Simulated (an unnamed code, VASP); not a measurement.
# Zr3BiF15 (C2/c): VASP beside the unnamed code

Wanted: the spread between two codes on one cell, functional and k mesh. Of the first pair: The structure shown is the start of the unnamed-code relaxation below; VASP solves that cell, so the two are compared at the walk's first step.

Calculated with the unnamed code; plane waves, with VASP 6.6.1 beside it; PBEsol.

## (1) The structure

The structure is monoclinic, space group C2/c (No. 15). Conventional cell: a = 10.552 Å, b = 12.442 Å, c = 8.155 Å, α = 90.00°, β = 105.93°, γ = 90.00°. Nearest to Zr lie 6 F at 1.99 to 2.05 Å. Nearest to Zr lie 8 F at 2.03 to 2.34 Å. Nearest to Bi lie 8 F at 2.29 to 2.36 Å. Nearest to F lie 2 Zr at 2.13 Å. F has 1 Zr at 2.06 Å and 1 Bi at 2.29 Å nearest. Nearest to F lie 2 Zr at 2.05 to 2.22 Å. Farther neighbours and most contacts between anions are not listed.

## (2) the unnamed code: relaxation, PBEsol

The unnamed code runs on its default PAW (the set named soft_2) files.

The two programs are compared at the cell with which this relaxation starts, whose forces are those of its first step.

File input.yaml:

```yaml
crystal:
  lattice:
    - [5.2761813, -6.2211418, 0.0]
    - [5.2761813, 6.2211418, 0.0]
    - [-2.2386694, 0.0, 7.8422055]
  atoms:
    - { symbol: Zr, position: [0.2443644, 0.7556356, 0.75] }
    - { symbol: Zr, position: [0.7556356, 0.2443644, 0.25] }
    - { symbol: Zr, position: [0.67822033, 0.7411179, 0.32510046] }
    - { symbol: Zr, position: [0.2588821, 0.32177967, 0.17489954] }
    - { symbol: Zr, position: [0.32177967, 0.2588821, 0.67489954] }
    - { symbol: Zr, position: [0.7411179, 0.67822033, 0.82510046] }
    - { symbol: Bi, position: [0.82158861, 0.17841139, 0.75] }
    - { symbol: Bi, position: [0.17841139, 0.82158861, 0.25] }
    - { symbol: F, position: [0.53275902, 0.46724098, 0.75] }
    - { symbol: F, position: [0.94689684, 0.74676928, 0.02695574] }
    - { symbol: F, position: [0.25323072, 0.05310316, 0.47304426] }
    - { symbol: F, position: [0.05310316, 0.25323072, 0.97304426] }
    - { symbol: F, position: [0.74676928, 0.94689684, 0.52695574] }
    - { symbol: F, position: [0.46724098, 0.53275902, 0.25] }
    - { symbol: F, position: [0.49775503, 0.22545576, 0.22370719] }
    - { symbol: F, position: [0.71309064, 0.23205465, 0.99947623] }
    - { symbol: F, position: [0.73074988, 0.99043456, 0.22315549] }
    - { symbol: F, position: [0.99043456, 0.73074988, 0.72315549] }
    - { symbol: F, position: [0.23205465, 0.71309064, 0.49947623] }
    - { symbol: F, position: [0.22545576, 0.49775503, 0.72370719] }
    - { symbol: F, position: [0.50224497, 0.77454424, 0.77629281] }
    - { symbol: F, position: [0.28690936, 0.76794535, 0.00052377] }
    - { symbol: F, position: [0.26925012, 0.00956544, 0.77684451] }
    - { symbol: F, position: [0.00956544, 0.26925012, 0.27684451] }
    - { symbol: F, position: [0.76794535, 0.28690936, 0.50052377] }
    - { symbol: F, position: [0.77454424, 0.50224497, 0.27629281] }
    - { symbol: F, position: [0.15383358, 0.53128938, 0.18185573] }
    - { symbol: F, position: [0.06564457, 0.19565355, 0.64117987] }
    - { symbol: F, position: [0.68190222, 0.64746204, 0.55461185] }
    - { symbol: F, position: [0.64746204, 0.68190222, 0.05461185] }
    - { symbol: F, position: [0.19565355, 0.06564457, 0.14117987] }
    - { symbol: F, position: [0.53128938, 0.15383358, 0.68185573] }
    - { symbol: F, position: [0.84616642, 0.46871062, 0.81814427] }
    - { symbol: F, position: [0.93435543, 0.80434645, 0.35882013] }
    - { symbol: F, position: [0.31809778, 0.35253796, 0.44538815] }
    - { symbol: F, position: [0.35253796, 0.31809778, 0.94538815] }
    - { symbol: F, position: [0.80434645, 0.93435543, 0.85882013] }
    - { symbol: F, position: [0.46871062, 0.84616642, 0.31814427] }
basis:
  ecutwfc: 420
  xc_grid: 2
hamiltonian:
  xc: pbesol
kpoints:
  mp_grid: { grid: [4, 4, 4] }
scf:
  occupations: { method: fermi_dirac, width: 0.01 }
  max_iter: 150
output:
  forces: true
  stress: true
relax:
  f_tol: 0.01
  max_steps: 60
  cell: {}
checkpoint:
  write: "../pbesol.run"
  compress: false
  write_wavefunctions: false
  write_every: 100000
```

Run with:

```console
> dft run input.yaml --threads 4 --pin off --max-ram 6594MiB --backend cpu --events-out ev --progress --plain --runs-dir out
```

Numbers of over 12 decimals in the logs are rounded to 6 here.

The log of the run:

```text
Engine: dft, x86_64-unknown-linux-gnu
Pseudopotentials: kind: paw
Pseudopotential: Zr, paw, valence charge 12, recommended cutoff 420 eV (normal), Zr.paw
Pseudopotential: Bi, paw, valence charge 15, recommended cutoff 420 eV (normal), Bi.paw
Pseudopotential: F, paw, valence charge 7, recommended cutoff 420 eV (normal), F.paw
Functional definition: PBEsol
  exchange = pbesol_x
  correlation = pbesol_c
Crystal: 38 atoms, lattice volume = 514.823 Å³
Basis set: ecut = 420 eV, 10063 PW (Γ), exchange–correlation on 120×120×120 points (8 copies of the dense FFT grid, shifted against one another)
Bands: 194, of which v1, the nominal top of the filled ones, is band 156 counted from 1 (155 counted from 0)
Symmetry: 4 space group operations
Space group: C2/c (ITA 15), of the structure as read, at distance tolerance 8.0e-5 Å
k-points: 24 of 64
Non-local potential: Zr, projectors of the file, l = 0: 3, l = 1: 2, l = 2: 2, l = 3: 2
Non-local potential: Bi, projectors of the file, l = 0: 2, l = 1: 2, l = 2: 2, l = 3: 2
Non-local potential: F, projectors of the file, l = 0: 2, l = 1: 2, l = 2: 1
PAW form: soft (Blöchl's): semilocal exchange-correlation on the pseudo side does not see the compensation charge
PAW frozen core: Zr, regenerated for the run's functional, and the local potential with it (the file was generated under x = pbe(κ = 0.804, μ = 0.219515), c = pbe(β = 0.066725))
PAW frozen core: Bi, regenerated for the run's functional, and the local potential with it (the file was generated under x = pbe(κ = 0.804, μ = 0.219515), c = pbe(β = 0.066725))
PAW frozen core: F, regenerated for the run's functional, and the local potential with it (the file was generated under x = pbe(κ = 0.804, μ = 0.219515), c = pbe(β = 0.066725))
PAW one-centre angular grid: Zr, 590 points (default); XC on 64 Gauss nodes
PAW one-centre angular grid: Bi, 590 points (default); XC on 64 Gauss nodes
PAW one-centre angular grid: F, 110 points (default); XC on 64 Gauss nodes
Initial density: superposition of atomic densities (neutral atoms: chi_scale 0, normalization atom), corrected by the library's trained network
Initial wavefunctions: pseudopotential atomic-orbital guess
Functional: x = pbesol(κ = 0.804, μ = 0.123457), c = pbesol(β = 0.046)
SCF iter   1: F=—  HF=-73316.737018 eV  |F-HF|=—  |Δ(HF+E_count)|=         —  Δρ=1.58e-2  dr2=8.45e-1  ethr=1.77e-3  ⟨swp⟩=6.0  Hψ=17533  notcnv=0  defer=479
preconditioner: auto → Resta (q_TF=auto, 2.510 Å⁻¹)  ε∞=3.7  [insulator: Δε(μ)=5.028 eV  Ē_g=17.239 eV  σ=0.010 eV  W_gap=1.00  n_scr=134 (ndim 8)  ℏωp=28.3 eV  f_vac=0.164  D(μ)=0.00/eV (n_scr^D=0)  ε∞_Penn≈3.7]
SCF iter   2: F=—  HF=-73316.516754 eV  |F-HF|=—  |Δ(HF+E_count)|=   2.20e-1  Δρ=3.37e-3  dr2=2.98e-2  ethr=2.71e-4  ⟨swp⟩=2.0  Hψ=7681  notcnv=0  defer=748
SCF iter   3: F=—  HF=-73316.511455 eV  |F-HF|=—  |Δ(HF+E_count)|=   5.30e-3  Δρ=1.11e-3  dr2=4.99e-3  ethr=9.54e-6  ⟨swp⟩=3.0  Hψ=6754  notcnv=0  defer=748
SCF iter   4: F=—  HF=-73316.512134 eV  |F-HF|=—  |Δ(HF+E_count)|=   6.79e-4  Δρ=3.04e-4  dr2=3.56e-4  ethr=1.60e-6  ⟨swp⟩=2.7  Hψ=7839  notcnv=0  defer=748
SCF iter   5: F=—  HF=-73316.512165 eV  |F-HF|=—  |Δ(HF+E_count)|=   3.06e-5  Δρ=1.39e-4  dr2=8.39e-5  ethr=1.14e-7  ⟨swp⟩=2.0  Hψ=6858  notcnv=0  defer=748
SCF iter   6: F=—  HF=-73316.513059 eV  |F-HF|=—  |Δ(HF+E_count)|=   8.94e-4  Δρ=2.59e-5  dr2=4.61e-6  ethr=2.69e-8  ⟨swp⟩=2.0  Hψ=6794  notcnv=0  defer=748
SCF iter   7: F=—  HF=-73316.513064 eV  |F-HF|=—  |Δ(HF+E_count)|=   4.72e-6  Δρ=1.02e-5  dr2=6.93e-7  ethr=1.48e-9  ⟨swp⟩=2.0  Hψ=6084  notcnv=0  defer=748
SCF iter   8: F=—  HF=-73316.513065 eV  |F-HF|=—  |Δ(HF+E_count)|=   7.80e-7  Δρ=9.92e-6  dr2=3.13e-7  ethr=2.22e-10  ⟨swp⟩=2.0  Hψ=7054  notcnv=0  defer=748
SCF iter   9: F=-73316.513065 eV  HF=-73316.513065 eV  |F-HF|=3.76e-8  |Δ(HF+E_count)|=   1.40e-8  Δρ=1.79e-6  dr2=1.65e-8  ethr=3.21e-11  ⟨swp⟩=2.0  Hψ=15179  notcnv=0
SCF 1 converged in 9 iterations: F = -73316.513065 eV  dr2 = 1.65e-8
  greatest PAW one-centre occupation: 0.996 electrons in one spin orbital (limit 2), on the Zr atom at site 1 (counted from 0), in its partial waves of l = 0
relax step   1: F+E_penalty+E_count = -73316.51306482 eV  Δ(F+E_penalty+E_count) = +0.000e0 eV  max|allowed force component| = 2.038e-1 eV/Å  Δτ_max = 0.0000 Å  P = -0.600 GPa  Ω = 514.823 Å³  (9 SCF iters, dr2 threshold 1.00e-7 eV, accepted)
[...]
relax step  10: F+E_penalty+E_count = -73316.55003536 eV  Δ(F+E_penalty+E_count) = -9.723e-4 eV  max|allowed force component| = 3.540e-3 eV/Å  Δτ_max = 0.0048 Å  P = -0.001 GPa  Ω = 517.909 Å³  energy of the carried Pulay correction = -1.304e-3 eV  (6 SCF iters, dr2 threshold 5.11e-8 eV, accepted)
[...]
relax step  11: F+E_penalty+E_count = -73316.55159134 eV  Δ(F+E_penalty+E_count) = -1.556e-3 eV  max|allowed force component| = 3.570e-3 eV/Å  Δτ_max = 0.0000 Å  P = +0.002 GPa  Ω = 517.909 Å³  stress off target by 2.36e-2 GPa  SCF on the basis re-selected at this cell (its energy is not comparable with the rows above)  (4 SCF iters)
basis re-selected at this cell: Δ(F+E_penalty+E_count) = -1.556e-3 eV, ΔP = +0.003 GPa vs the last step (what re-selecting the basis moved, of the pressure what is left beyond the Pulay correction that the steps carried, after the strain that the cell walked since its last selection, with what the two solves' SCF thresholds leave and, on support functions, any second-order correction that the steps lacked; it is no m [...]
SCF converged after 4 iterations
Free energy (F): -73316.551591 eV
Harris-Foulkes:  -73316.551591 eV  (|F-HF|=6.55e-10)
Internal energy: -73316.551591 eV  (E = F + TS)
E sigma→0 (E₀):  -73316.551591 eV
Fermi energy:    6.235276 eV
--- Per-component energies (eV) ---
  E_band       = -2464.827464
  E_kinetic    = 8776.716726
  E_local      = -26896.245137  (includes V_loc(G=0)·N_el)
  E_nonlocal   = 3807.222953
  E_hartree    = 9672.693226
  E_xc         = -3624.185760
  E_vxc        = -4473.684381  (∫ρ·V_xc dr)
  E_paw        = -44217.810011  (= ΣΔE_a)
  E_vpaw       = -3024.284734  (= ΣTr[D̂ρ^β])
  E_aug_tail   = 0.060672  (compensation charges beyond the density's cutoff)
  E_ewald      = -20837.451367
  E_core_change = 2.447106  (= ΣΔE_core)
  E_smearing   = -0.000000  (= −TS)
  E_closure    = -0.000000  (closes the sum)
  Σ components = -73316.551591   (vs F -73316.551591, Δ=0.00e0)
--- Forces (eV/Å), atoms counted from 1 ---
  atom   1  Zr    -0.00000000    -0.00199327     0.00000000
  atom   2  Zr     0.00000000     0.00199327    -0.00000000
  atom   3  Zr     0.00242416     0.00003528     0.00201225
  atom   4  Zr    -0.00242416     0.00003528    -0.00201225
  atom   5  Zr    -0.00242416    -0.00003528    -0.00201225
  atom   6  Zr     0.00242416    -0.00003528     0.00201225
  atom   7  Bi    -0.00000000    -0.00265775    -0.00000000
  atom   8  Bi     0.00000000     0.00265775     0.00000000
  atom   9  F      0.00000000     0.00107916     0.00000000
  atom  10  F     -0.00247861     0.00006356    -0.00281439
  atom  11  F      0.00247861     0.00006356     0.00281439
  atom  12  F      0.00247861    -0.00006356     0.00281439
  atom  13  F     -0.00247861    -0.00006356    -0.00281439
  atom  14  F     -0.00000000    -0.00107916    -0.00000000
  atom  15  F      0.00169634    -0.00148048     0.00092611
  atom  16  F     -0.00160239     0.00022313     0.00356972
  atom  17  F      0.00152795     0.00114504    -0.00234440
  atom  18  F      0.00152795    -0.00114504    -0.00234440
  atom  19  F     -0.00160239    -0.00022313     0.00356972
  atom  20  F      0.00169634     0.00148048     0.00092611
  atom  21  F     -0.00169634     0.00148048    -0.00092611
  atom  22  F      0.00160239    -0.00022313    -0.00356972
  atom  23  F     -0.00152795    -0.00114504     0.00234440
  atom  24  F     -0.00152795     0.00114504     0.00234440
[...]
atom  31  F      0.00181261     0.00077371    -0.00031294
  atom  32  F     -0.00079561     0.00177810     0.00106035
  atom  33  F      0.00079561     0.00177810    -0.00106035
  atom  34  F     -0.00181261     0.00077371     0.00031294
  atom  35  F      0.00031615     0.00000763    -0.00022378
  atom  36  F      0.00031615    -0.00000763    -0.00022378
  atom  37  F     -0.00181261    -0.00077371     0.00031294
  atom  38  F      0.00079561    -0.00177810    -0.00106035
  max |Σ_I F_I| component: 8.67e-19 eV/Å
--- Stress (GPa, compression-positive) ---
        0.014980       0.000000      -0.014367
        0.000000      -0.009882       0.000000
       -0.014367       0.000000      -0.000222
  P = ⅓ Tr σ = 0.0016 GPa (0.016 kbar)
--- Relaxed structure (9 steps of the walk, 9 accepted, 2 SCFs on fresh bases) ---
  F+E_penalty+E_count = -73316.55159134 eV   max|allowed force component| = 3.570e-3 eV/Å   (the final SCF, on the basis selected at the relaxed cell)
  cell:  # Å, volume = 517.9091 Å³
    - [5.306928, -6.220895, -0.026154]
    - [5.306928, 6.220895, -0.026154]
    - [-2.290589, 2.8643931536142827e-18, 7.855106]
  atoms:
    - { symbol: Zr, position: [0.243177, 0.756823, 0.750000] }
    - { symbol: Zr, position: [0.756823, 0.243177, 0.250000] }
    - { symbol: Zr, position: [0.678311, 0.738576, 0.326697] }
    - { symbol: Zr, position: [0.261424, 0.321689, 0.173303] }
    - { symbol: Zr, position: [0.321689, 0.261424, 0.673303] }
    - { symbol: Zr, position: [0.738576, 0.678311, 0.826697] }
    - { symbol: Bi, position: [0.821422, 0.178578, 0.750000] }
    - { symbol: Bi, position: [0.178578, 0.821422, 0.250000] }
    - { symbol: F, position: [0.532291, 0.467709, 0.750000] }
    - { symbol: F, position: [0.946219, 0.749922, 0.024732] }
    - { symbol: F, position: [0.250078, 0.053781, 0.475268] }
    - { symbol: F, position: [0.053781, 0.250078, 0.975268] }
    - { symbol: F, position: [0.749922, 0.946219, 0.524732] }
    - { symbol: F, position: [0.467709, 0.532291, 0.250000] }
    - { symbol: F, position: [0.498895, 0.226464, 0.215001] }
    - { symbol: F, position: [0.719308, 0.235490, 1.001407] }
    - { symbol: F, position: [0.728889, 0.991953, 0.222400] }
    - { symbol: F, position: [0.991953, 0.728889, 0.722400] }
    - { symbol: F, position: [0.235490, 0.719308, 0.501407] }
    - { symbol: F, position: [0.226464, 0.498895, 0.715001] }
    - { symbol: F, position: [0.501105, 0.773536, 0.784999] }
    - { symbol: F, position: [0.280692, 0.764510, -0.00140652] }
    - { symbol: F, position: [0.271111, 0.00804662, 0.777600] }
    - { symbol: F, position: [0.00804662, 0.271111, 0.277600] }
    - { symbol: F, position: [0.764510, 0.280692, 0.498593] }
    - { symbol: F, position: [0.773536, 0.501105, 0.284999] }
    - { symbol: F, position: [0.155915, 0.530210, 0.184136] }
    - { symbol: F, position: [0.068186, 0.198964, 0.646833] }
    - { symbol: F, position: [0.679382, 0.650905, 0.558020] }
    - { symbol: F, position: [0.650905, 0.679382, 0.058020] }
    - { symbol: F, position: [0.198964, 0.068186, 0.146833] }
    - { symbol: F, position: [0.530210, 0.155915, 0.684136] }
    - { symbol: F, position: [0.844085, 0.469790, 0.815864] }
    - { symbol: F, position: [0.931814, 0.801036, 0.353167] }
    - { symbol: F, position: [0.320618, 0.349095, 0.441980] }
    - { symbol: F, position: [0.349095, 0.320618, 0.941980] }
    - { symbol: F, position: [0.801036, 0.931814, 0.853167] }
    - { symbol: F, position: [0.469790, 0.844085, 0.315864] }
```

Elapsed: 5.7 min, on 4 threads of Intel Xeon Platinum 8259CL at 2.50GHz (Skylake/Cascade Lake), shared host; peak memory 3.3 GiB.

## (3) VASP: single point, PBEsol, start cell, pair 1

The same cell, functional, mesh and smearing now go to VASP, with its own data sets.

Lines of VASP's logs that name or quote its potential files are left out.

File INCAR:

```
SYSTEM = Zr3BiF15
PREC = Accurate
ENCUT = 520
EDIFF = 1E-06
NELM = 120
ISMEAR = -1
SIGMA = 0.01
LREAL = Auto
ALGO = Normal
GGA = PS
NBANDS = 184
LASPH = .TRUE.
LORBIT = 11
LWAVE = .FALSE.
LCHARG = .FALSE.
ISIF = 2
GGA_COMPAT = .FALSE.
EFERMI = MIDGAP
KPAR = 4
```

File POSCAR:

```
Zr3BiF15
1.0
    5.2761810000     -6.2211420000      0.0000000000
    5.2761810000      6.2211420000      0.0000000000
   -2.2386690000      0.0000000000      7.8422060000
Zr Bi F
6 2 30
Direct
    0.2443643044      0.7556356212      0.7499999362
    0.7556355468      0.2443643787      0.2499999362
    0.6782202243      0.7411179146      0.3251003926
    0.2588820110      0.3217797013      0.1748994798
    0.3217796269      0.2588820854      0.6748994798
    0.7411178402      0.6782202987      0.8251003926
    0.8215885503      0.1784113753      0.7499999362
    0.1784113009      0.8215886247      0.2499999362
    0.5327589432      0.4672409824      0.7499999362
    0.9468968142      0.7467693236      0.0269556806
    0.2532306020      0.0531031114      0.4730441919
    0.0531030370      0.2532306764      0.9730441918
    0.7467692492      0.9468968886      0.5269556806
    0.4672409080      0.5327590176      0.2499999362
    0.4977549318      0.2254558046      0.2237071431
    0.7130905507      0.2320546674      0.9994761359
    0.7307498620      0.9904345732      0.2231554170
    0.9904344988      0.7307499364      0.7231554170
    0.2320545930      0.7130906251      0.4994761359
    0.2254557302      0.4977550062      0.7237071431
    0.5022449194      0.7745441954      0.7762927293
    0.2869093005      0.7679453326      0.0005237365
    0.2692499892      0.0095654268      0.7768444554
    0.0095653525      0.2692500635      0.2768444554
    0.7679452582      0.2869093749      0.5005237365
    0.7745441210      0.5022449938      0.2762927293
    0.1538335005      0.5312893538      0.1818556857
    0.0656444847      0.1956534867      0.6411798223
    0.6819021435      0.6474620781      0.5546118018
    0.6474620037      0.6819022179      0.0546118018
    0.1956534123      0.0656445591      0.1411798223
    0.5312892795      0.1538335748      0.6818556857
    0.8461663508      0.4687106462      0.8181441867
    0.9343553665      0.8043465133      0.3588200501
    0.3180977077      0.3525379219      0.4453880707
    0.3525378475      0.3180977821      0.9453880706
    0.8043464389      0.9343554409      0.8588200501
    0.4687105718      0.8461664252      0.3181441867
```

File KPOINTS:

```
Automatic mesh
0
Gamma
4 4 4
0 0 0
```

Potentials, in the order of the species: Zr_sv, Bi_d and F (PBE family, release 64).

Run with:

```console
> mpirun -np 4 vasp_std
```

The log of the run:

```text
[banner, memory and clock lines left out]
running    4 mpi-ranks, on    1 nodes
[...]
|                                                                             |
|               ----> ADVICE to this user running VASP <----                  |
|                                                                             |
|     You enforced a specific xc type in the INCAR file but a different       |
|     [... a line on the potential file left out ...]
|     I HOPE YOU KNOW WHAT YOU ARE DOING!                                     |
|                                                                             |

 LDA part: xc-table for (Slater+PW92), standard interpolation
 POSCAR, INCAR and KPOINTS ok, starting setup
[...]
entering main loop
       N       E                     dE             d eps       ncg     rms          rms(c)
DAV:   1     0.371489912571E+04    0.37149E+04   -0.17299E+05  8936   0.179E+03
DAV:   2     0.176031517586E+03   -0.35389E+04   -0.34011E+04  9824   0.504E+02
DAV:   3    -0.254386867709E+03   -0.43042E+03   -0.42334E+03  9976   0.188E+02
DAV:   4    -0.283639727868E+03   -0.29253E+02   -0.29132E+02 13760   0.485E+01
[...]
DAV:  15    -0.253144516381E+03   -0.27757E-05   -0.34885E-05 10624   0.256E-02    0.128E-02
DAV:  16    -0.253144516330E+03    0.51099E-07   -0.10600E-05  8512   0.148E-02    0.506E-03
DAV:  17    -0.253144516964E+03   -0.63421E-06   -0.20369E-06  6536   0.587E-03
   1 F= -.25314452E+03 E0= -.25314452E+03  d E =0.000000E+00
```

Hardware: 4 MPI ranks of AMD EPYC 9R45 (Zen 5), shared host.

From OUTCAR (step 3):

```text
  Total       -1.8196867     -1.7122336     -1.4506975      0.0000000      0.0000000     -0.3637858
  in kB       -5.6630338     -5.3286299     -4.5147052      0.0000000      0.0000000     -1.1321352
  external PRESSURE =      -5.1687896 kB  Pullay stress =       0.0000000 kB

 POSITION                                       TOTAL-FORCE (eV/Angst)
 -----------------------------------------------------------------------------------
      3.59718      3.18069      5.88165        -0.000000      0.001010     -0.000000
      4.71651     -3.18069      1.96055        -0.000000     -0.001010     -0.000000
      6.76089      0.39130      2.54950        -0.011722     -0.002221      0.018626
      2.67213      0.39130      1.37160         0.011722     -0.002221     -0.018626
      1.55280     -0.39129      5.29270         0.011722      0.002221     -0.018626
      5.64156     -0.39129      6.47061        -0.011722      0.002221      0.018626
      3.59718     -4.00130      5.88165        -0.000000     -0.004495     -0.000000
      4.71651      4.00130      1.96055        -0.000000      0.004495     -0.000000
      3.59718     -0.40760      5.88165        -0.000000     -0.000291     -0.000000
      8.87574     -1.24502      0.21139        -0.050411      0.053541     -0.097354
      0.55728     -1.24502      3.70971         0.050411      0.053541      0.097354
     -0.56205      1.24502      7.63081         0.050411     -0.053541      0.097354
      7.75641      1.24502      4.13250        -0.050411     -0.053541     -0.097354
      4.71651      0.40760      1.96055        -0.000000      0.000291     -0.000000
[...]
-----------------------------------------------------------------------------------
    total drift:                                0.017357     -0.020475      0.015197

  FREE ENERGIE OF THE ION-ELECTRON SYSTEM (eV)
  ---------------------------------------------------
  free  energy   TOTEN  =      -253.1445169645 eV

  energy  without entropy=     -253.1445169645  energy(sigma->0) =     -253.14451696

[... 3 further parts left out ...]
[key lines of the parts left out:]
E-fermi :   3.0276
```

The run ends at a pressure of -0.52 GPa, with forces up to 0.13 eV/Å.

(Part 1 of 2 ends here.)

[Lines on the potential files, build, host, timing and source positions are cut from VASP's logs without a mark.]

[Logs are printed without paths, hosts, clocks, repeated set-up lines and the standing remarks that a program may print on its own settings, such as how far it seeks lower states.]

[Hosts, paths, dates, database ids (printed as entryN), source tags and the programs' standing remarks are cut or masked in the printed files.]

[VASP runs that did not converge can be left out without a line of their own.]
